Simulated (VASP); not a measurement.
# NbRu (P4/mmm) in VASP: single point with r2SCAN

Aim: the single point of NbRu with r2SCAN.

Program: VASP 6.6.1. These are calculated values, not measurements. Logs are shortened: lines on timing, memory, paths and dates and some standing lists are left out, and cuts for length are marked.

### Step 1. The cell of the first run

It takes space group P4/mmm (No. 123, tetragonal). Conventional cell: a = 2.823 Å, b = 2.823 Å, c = 3.817 Å, α = 90.00°, β = 90.00°, γ = 90.00°. Nb (site symmetry 4/mmm) has 8 Ru at 2.76 Å and 4 Nb at 2.82 Å within 3.6 Å. Within 3.6 Å of Ru (site symmetry 4/mmm) lie 8 Nb at 2.76 Å and 4 Ru at 2.82 Å.

### Step 2. Single point, r2SCAN

Contents of POSCAR:

```
NbRu
1.0
    2.8231080866      0.0000000000      0.0000000000
    0.0000000000      2.8231080866      0.0000000000
    0.0000000000      0.0000000000      3.8168421331
Nb Ru
1 1
Direct
    0.0000000000      0.0000000000      0.0000000000
    0.5000000000      0.5000000000      0.5000000000
```

Contents of INCAR.step1:

```
SYSTEM = NbRu
PREC = Accurate
ENCUT = 520
ISMEAR = 0
SIGMA = 0.15
LREAL = .FALSE.
LASPH = .TRUE.
NELM = 60
NBANDS = 20
GGA = PE
ALGO = Normal
EDIFF = 1E-4
LWAVE = .TRUE.
LCHARG = .FALSE.
```

Contents of INCAR.step2:

```
SYSTEM = NbRu
PREC = Accurate
ENCUT = 520
EDIFF = 1E-6
ISMEAR = 0
SIGMA = 0.15
LREAL = .FALSE.
LASPH = .TRUE.
NELM = 60
ALGO = Normal
ISIF = 2
LWAVE = .FALSE.
LCHARG = .FALSE.
METAGGA = R2SCAN
LMIXTAU = .TRUE.
NBANDS = 20
ISTART = 1
```

Contents of KPOINTS:

```
regular mesh
0
G
  18 18 16
  0 0 0
```

Potentials or basis: VASP PAW PBE potentials, release 64 (Nb_sv, Ru_pv).

The run is started by

```
cat potpaw_PBE.64/Nb_sv/POTCAR potpaw_PBE.64/Ru_pv/POTCAR > POTCAR
cp INCAR.step1 INCAR
mpirun -np 1 vasp_std > vasp.out
cp INCAR.step2 INCAR
mpirun -np 1 vasp_std > vasp.out
```

OUTCAR:

```text
SYSTEM = NbRu
   PREC = Accurate
   ENCUT = 520
   EDIFF = 1E-6
   ISMEAR = 0
   LREAL = .FALSE.
   LASPH = .TRUE.
   NELM = 60
   ISIF = 2
   METAGGA = R2SCAN
   ISTART = 1

 ion  position               nearest neighbor table
   1  0.000  0.000  0.000-   2 2.76   2 2.76   2 2.76   2 2.76   2 2.76   2 2.76   2 2.76   2 2.76

   2  0.500  0.500  0.500-   1 2.76   1 2.76   1 2.76   1 2.76   1 2.76   1 2.76   1 2.76   1 2.76

  LATTYP: Found a simple tetragonal cell.
 ALAT       =     2.8231080866
 C/A-ratio  =     1.3520000000

  Lattice vectors:

 A1 = (   2.8231080866,   0.0000000000,   0.0000000000)
 A2 = (   0.0000000000,   2.8231080866,   0.0000000000)
 A3 = (   0.0000000000,   0.0000000000,   3.8168421331)

Analysis of symmetry for initial positions (statically):
=====================================================================
 Subroutine PRICEL returns:
 Original cell was already a primitive cell.

 Routine SETGRP: Setting up the symmetry group for a
 simple tetragonal supercell.

 Subroutine GETGRP returns: Found 16 space group operations
 (whereof 16 operations were pure point group operations)
 out of a pool of 16 trial point group operations.

The static configuration has the point symmetry D_4h.

Analysis of symmetry for dynamics (positions and initial velocities):
=====================================================================
 Subroutine PRICEL returns:
 Original cell was already a primitive cell.

 Routine SETGRP: Setting up the symmetry group for a
 simple tetragonal supercell.

 Subroutine GETGRP returns: Found 16 space group operations
 (whereof 16 operations were pure point group operations)
 out of a pool of 16 trial point group operations.

The dynamic configuration has the point symmetry D_4h.

 Subroutine INISYM returns: Found 16 space group operations
 (whereof 16 operations are pure point group operations),
 and found     1 'primitive' translations

----------------------------------------------------------------------------------------

                                     Primitive cell

  volume of cell :      30.4200

  direct lattice vectors                    reciprocal lattice vectors
     2.823108087  0.000000000  0.000000000     0.354219523  0.000000000  0.000000000
     0.000000000  2.823108087  0.000000000     0.000000000  0.354219523  0.000000000
     0.000000000  0.000000000  3.816842133     0.000000000  0.000000000  0.261996689

  length of vectors
     2.823108087  2.823108087  3.816842133     0.354219523  0.354219523  0.261996689

  position of ions in fractional coordinates (direct lattice)
     0.000000000  0.000000000  0.000000000
     0.500000000  0.500000000  0.500000000

  ion indices of the primitive-cell ions
   primitive index   ion index
                 1           1
                 2           2

----------------------------------------------------------------------------------------

 KPOINTS: regular mesh

Automatic generation of k-mesh.
 Grid dimensions read from file:
 generate k-points for:   18   18   16

 Generating k-lattice:

  Cartesian coordinates                     Fractional coordinates (reciprocal lattice)
     0.019678862  0.000000000  0.000000000     0.055555556  0.000000000  0.000000000
     0.000000000  0.019678862  0.000000000     0.000000000  0.055555556  0.000000000
     0.000000000  0.000000000  0.016374793     0.000000000  0.000000000  0.062500000

  Length of vectors
     0.019678862  0.019678862  0.016374793

  Shift w.r.t. Gamma in fractional coordinates (k-lattice)
     0.000000000  0.000000000  0.000000000

 Subroutine IBZKPT returns following result:
 ===========================================

 Found    495 irreducible k-points:

 Following reciprocal coordinates:
            Coordinates               Weight
  0.000000  0.000000  0.000000      1.000000
  0.055556  0.000000  0.000000      4.000000
  0.111111  0.000000  0.000000      4.000000
  0.166667  0.000000  0.000000      4.000000
  0.222222  0.000000  0.000000      4.000000
  0.277778  0.000000  0.000000      4.000000
[... 16 lines left out ...]
  0.277778  0.111111  0.000000      8.000000
  0.333333  0.111111  0.000000      8.000000
 [... further k-points ...]
   k-points           NKPTS =    495   k-points in BZ     NKDIM =    495   number of bands    NBANDS=     20
   number of dos      NEDOS =    301   number of ions     NIONS =      2
   total plane-waves  NPLWV =  16128
   dimension x,y,z NGX =    24 NGY =   24 NGZ =   28
   dimension x,y,z NGXF=    48 NGYF=   48 NGZF=   56
   ions per type =               1   1
   NGX,Y,Z   is equivalent  to a cutoff of  14.13, 14.13, 12.20 a.u.
   NGXF,Y,Z  is equivalent  to a cutoff of  28.27, 28.27, 24.39 a.u.
 SYSTEM =  NbRu
   PREC   = accura    normal or accurate (medium, high low for compatibility)
   ISTART =      1    job   : 0-new  1-cont  2-samecut
   ICHARG =      0    charge: 1-file 2-atom 10-const
   ISPIN  =      1    spin polarized calculation?
   LNONCOLLINEAR =      F non collinear calculations
   LSORBIT =      F    spin-orbit coupling
   LASPH  =      T    aspherical Exc in radial PAW
   ENCUT  =  520.0 eV  38.22 Ry    6.18 a.u.   5.25  5.25  7.10*2*pi/ulx,y,z
   NELM   =     60;   NELMIN=  2; NELMDL=  0     # of ELM steps
   EDIFF  = 0.1E-05   stopping-criterion for ELM
   LREAL  =      F    real-space projection
   EDIFFG = 0.1E-04   stopping-criterion for IOM
   NSW    =      0    number of steps for IOM
   IBRION =     -1    ionic relax: 0-MD 1-quasi-New 2-CG
   NFREE  =      0    steps in history (QN), initial steepest desc. (CG)
   ISIF   =      2    stress and relaxation
   ISYM   =      2    0-nonsym 1-usesym 2-fastsym
   POTIM  = 0.5000    time-step for ionic-motion
   TEBEG  =    0.0;   TEEND  =   0.0 temperature during run
   PSTRESS=    0.0 pullay stress
   NELECT =      27.0000    total number of electrons
   NUPDOWN=      -1.0000    fix difference up-down
   EMIN   =  10.00;   EMAX   =-10.00  energy-range for DOS
   EFERMI =   0.00;   METHOD = LEGACY
   ISMEAR =     0;   SIGMA  =   0.15  broadening in eV -4-tet -1-fermi 0-gaus
   EFERMI_NEDOS =   21; number of points for ismear=-14 and -15
   IALGO  =     38    algorithm
   IMIX   =      4    mixing-type and parameters
     AMIX     =   0.40;   BMIX     =  1.00
     AMIX_MAG =   1.60;   BMIX_MAG =  1.00
  volume/ion in A,a.u.               =      15.21       102.64
  Fermi-wavevector in a.u.,A,eV,Ry     =   1.573293  2.973093 33.677844  2.475252
  Thomas-Fermi vector in A             =   2.674599
   LORBIT       =      0    0 simple, 1 ext, 2 COOP (PROOUT), +10 PAW based schemes
   METAGGA = R2SCAN    functional components
   LHFCALC =     F    Hartree Fock is set to
   AEXX    =    0.0000 exact exchange contribution
   IVDW    =     0    specifies the selected vdW correction
   LEPSILON=     F    determine dielectric tensor
   LRPA    =     F    only Hartree local field effects (RPA)
 non-spin polarized calculation
 Gauss-broadening in eV      SIGMA  =   0.15
  energy-cutoff  :      520.00
  volume of cell :       30.42
 maximum number of plane-waves:       840
 NGX is ok and might be reduce to    24
   NGX = 11   NGY = 11   NGZ = 15

 number of electron      26.9999998 magnetization

 Free energy of the ion-electron system (eV)
  ---------------------------------------------------
  ext. energy  EPLUGINS =         0.00000000
  ---------------------------------------------------
  free energy    TOTEN  =       -50.46754829 eV

  energy without entropy =      -50.44295427  energy(sigma->0) =      -50.45525128

 E-fermi :  12.3981     XC(G=0): -14.6299

 val. band max:       12.3975765287   @ k =   0.1667   0.0000   0.0000
 cond. band min:      12.3982863024   @ k =   0.1667   0.1111   0.0000
 fundamental gap:      0.0007097737
 Fermi energy:        12.3980697659

 k-point     1 :       0.0000    0.0000    0.0000
  band No.  band energies     occupation
      1     -44.1615      2.00000
      2     -31.3120      2.00000
      3     -31.0569      2.00000
      4     -31.0569      2.00000
      5     -19.4716      2.00000
      6     -18.9534      2.00000
[... 12 lines left out ...]
     19      17.3679      0.00000
     20      21.8220      0.00000

 k-point     2 :       0.0556    0.0000    0.0000
  band No.  band energies     occupation
      1     -44.1576      2.00000
      2     -31.3102      2.00000
      3     -31.0684      2.00000
      4     -31.0558      2.00000
      5     -19.4696      2.00000
      6     -18.9903      2.00000
[... 12 lines left out ...]
     19      18.5779      0.00000
     20      21.8221      0.00000

 k-point     3 :       0.1111    0.0000    0.0000
  band No.  band energies     occupation
      1     -44.1464      2.00000
      2     -31.3050      2.00000
      3     -31.1013      2.00000
      4     -31.0526      2.00000
      5     -19.4640      2.00000
      6     -19.0954      2.00000
[... 12 lines left out ...]
     19      19.8607      0.00000
     20      21.8220      0.00000

 k-point     4 :       0.1667    0.0000    0.0000
  band No.  band energies     occupation
      1     -44.1292      2.00000
      2     -31.2971      2.00000
      3     -31.1515      2.00000
      4     -31.0477      2.00000
      5     -19.4554      2.00000
      6     -19.2538      2.00000
[... 12 lines left out ...]
     19      21.1833      0.00000
     20      22.4380      0.00000

 k-point     5 :       0.2222    0.0000    0.0000
  band No.  band energies     occupation
      1     -44.1080      2.00000
      2     -31.2873      2.00000
      3     -31.2127      2.00000
      4     -31.0417      2.00000
      5     -19.4448      2.00000
      6     -19.4440      2.00000
[... 12 lines left out ...]
     19      21.8230      0.00000
     20      22.3605      0.00000
[... 353 lines left out ...]
      6     -19.2412      2.00000
[... 12 lines left out ...]
     19      21.7546      0.00000
     20      21.8218      0.00000

 k-point    22 :       0.2222    0.1111    0.0000
  band No.  band energies     occupation
      1     -44.0928      2.00000
      2     -31.2812      2.00000
      3     -31.2088      2.00000
      4     -31.0865      2.00000
      5     -19.4334      2.00000
      6     -19.4286      2.00000
[... 12 lines left out ...]
     19      22.3023      0.00000
     20      22.8789      0.00000

 k-point    23 :       0.2778    0.1111    0.0000
  band No.  band energies     occupation
      1     -44.0701      2.00000
      2     -31.2734      2.00000
      3     -31.2711      2.00000
      4     -31.0803      2.00000
      5     -19.6239      2.00000
      6     -19.4204      2.00000
[... 12 lines left out ...]
     19      21.8193      0.00000
     20      22.0404      0.00000

 k-point    24 :       0.3333    0.1111    0.0000
  band No.  band energies     occupation
      1     -44.0486      2.00000
      2     -31.3337      2.00000
      3     -31.2616      2.00000
      4     -31.0744      2.00000
      5     -19.8035      2.00000
      6     -19.4083      2.00000
[... 12 lines left out ...]
     19      21.1709      0.00000
     20      21.8231      0.00000

 [... further k-points ...]
[... 5 lines left out ...]
  --------------------------------------------------------------------------------------
  -------------------------------------------------------------------------------------
  Total        2.4160475      2.4160475      0.2114510      0.0000000     -0.0000000      0.0000000
  in kB      127.2497212    127.2497212     11.1368152      0.0000000     -0.0000000      0.0000000
  external PRESSURE =      88.5454192 kB  Pullay stress =       0.0000000 kB

 VOLUME and BASIS-vectors are now :
 -----------------------------------------------------------------------------
  energy-cutoff  :      520.00
  volume of cell :       30.42
      direct lattice vectors                 reciprocal lattice vectors
     2.823108087  0.000000000  0.000000000     0.354219523  0.000000000  0.000000000
     0.000000000  2.823108087  0.000000000     0.000000000  0.354219523  0.000000000
     0.000000000  0.000000000  3.816842133     0.000000000  0.000000000  0.261996689

 POSITION                                       TOTAL-FORCE (eV/Angst)
 -----------------------------------------------------------------------------------
      0.00000      0.00000      0.00000         0.000000      0.000000      0.000000
      1.41155      1.41155      1.90842         0.000000      0.000000      0.000000
 -----------------------------------------------------------------------------------
    total drift:                                0.000000      0.000000     -0.000000

  FREE ENERGIE OF THE ION-ELECTRON SYSTEM (eV)
  ---------------------------------------------------
  free  energy   TOTEN  =       -50.4675482943 eV

  energy  without entropy=      -50.4429542695  energy(sigma->0) =      -50.45525128
```

Run time: 4.3 min. Hardware: 1 thread of Intel Xeon 6975P-C (Granite Rapids), shared host; peak memory 0.4 GiB.

What came out:

```
Free energy            : -50.4675 eV
Pressure               : 8.9 GPa
Band gap on the k mesh : zero (an odd number of electrons rules out a gap without spin polarisation)
```

Caveat: the stress differs along the axes, from 1 to 13 GPa; the PAW data sets were made with another functional, which shifts forces and pressure a little.
